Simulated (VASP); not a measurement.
Input of a VASP 6.6.1 run:

Contents of INCAR:

```
PREC     = Accurate       # precision mode
ENCUT    = 520            # plane-wave cutoff, eV
EDIFF    = 1E-7           # SCF threshold, eV
ISMEAR   = -1             # smearing method
SIGMA    = 0.05           # smearing width, eV
LREAL    = False          # projectors in reciprocal space
LASPH    = True           # aspherical terms in the spheres
NELM     = 100            # most SCF steps
ALGO     = Normal         # electronic algorithm
ISIF     = 2              # what is computed and relaxed
LWAVE    = False          # write WAVECAR
LCHARG   = False          # write CHGCAR
GGA      = PS             # functional
NBANDS   = 16             # bands
```

KPOINTS

```
regular mesh
0
Gamma
  6 4 3
```

File POSCAR:

```
SrMg3
1.0
    3.4819150000      0.0000000000      0.0000000000
    0.0000000000      5.4448420000      0.0000000000
    0.0000000000      0.0000000000      6.3034160000
Sr Mg
1 3
Direct
    0.5000000000      0.0000000000      0.1617390000
    0.5000000000      0.5000000000      0.8085480000
    0.0000000000      0.5000000000      0.3733820000
    0.0000000000      0.0000000000      0.6563310000
```

KPOINTS_OPT

```
path GXSYGZURTZ,YT,UX,SR
15
line-mode
reciprocal
 0.0000000000  0.0000000000  0.0000000000  G
 0.5000000000  0.0000000000  0.0000000000  X

 0.5000000000  0.0000000000  0.0000000000  X
 0.5000000000  0.5000000000  0.0000000000  S

 0.5000000000  0.5000000000  0.0000000000  S
 0.0000000000  0.5000000000  0.0000000000  Y

 0.0000000000  0.5000000000  0.0000000000  Y
 0.0000000000  0.0000000000  0.0000000000  G

 0.0000000000  0.0000000000  0.0000000000  G
 0.0000000000  0.0000000000  0.5000000000  Z

 0.0000000000  0.0000000000  0.5000000000  Z
 0.5000000000  0.0000000000  0.5000000000  U

 0.5000000000  0.0000000000  0.5000000000  U
 0.5000000000  0.5000000000  0.5000000000  R

 0.5000000000  0.5000000000  0.5000000000  R
 0.0000000000  0.5000000000  0.5000000000  T

 0.0000000000  0.5000000000  0.5000000000  T
 0.0000000000  0.0000000000  0.5000000000  Z

 0.0000000000  0.5000000000  0.0000000000  Y
 0.0000000000  0.5000000000  0.5000000000  T

 0.5000000000  0.0000000000  0.5000000000  U
 0.5000000000  0.0000000000  0.0000000000  X

 0.5000000000  0.5000000000  0.0000000000  S
 0.5000000000  0.5000000000  0.5000000000  R
```

Potentials or basis: VASP PAW PBE potentials, release 64 (Sr_sv, Mg).

The run is started by

```console
$ cat potpaw_PBE.64/Sr_sv/POTCAR potpaw_PBE.64/Mg/POTCAR > POTCAR
$ mpirun -np 1 vasp_std > vasp.out
```

Question: Estimate the pressure.

Answer: -0.6 GPa.

Question: Predict the band gap along the path.

Answer: None (metal or under the smearing width).

Stress tensor (GPa, compression positive):
```
 0.36  0.00  0.00
 0.00 -1.04  0.00
 0.00  0.00 -1.07
```

Caveat: the PAW data sets were made with another functional, which shifts forces and pressure a little.

Cost: the PBEsol band structure behind this (4 atoms in its input) took 6 min (wall time) on one MPI rank of AMD EPYC 7R43 (Zen 3). The host was shared with other jobs.
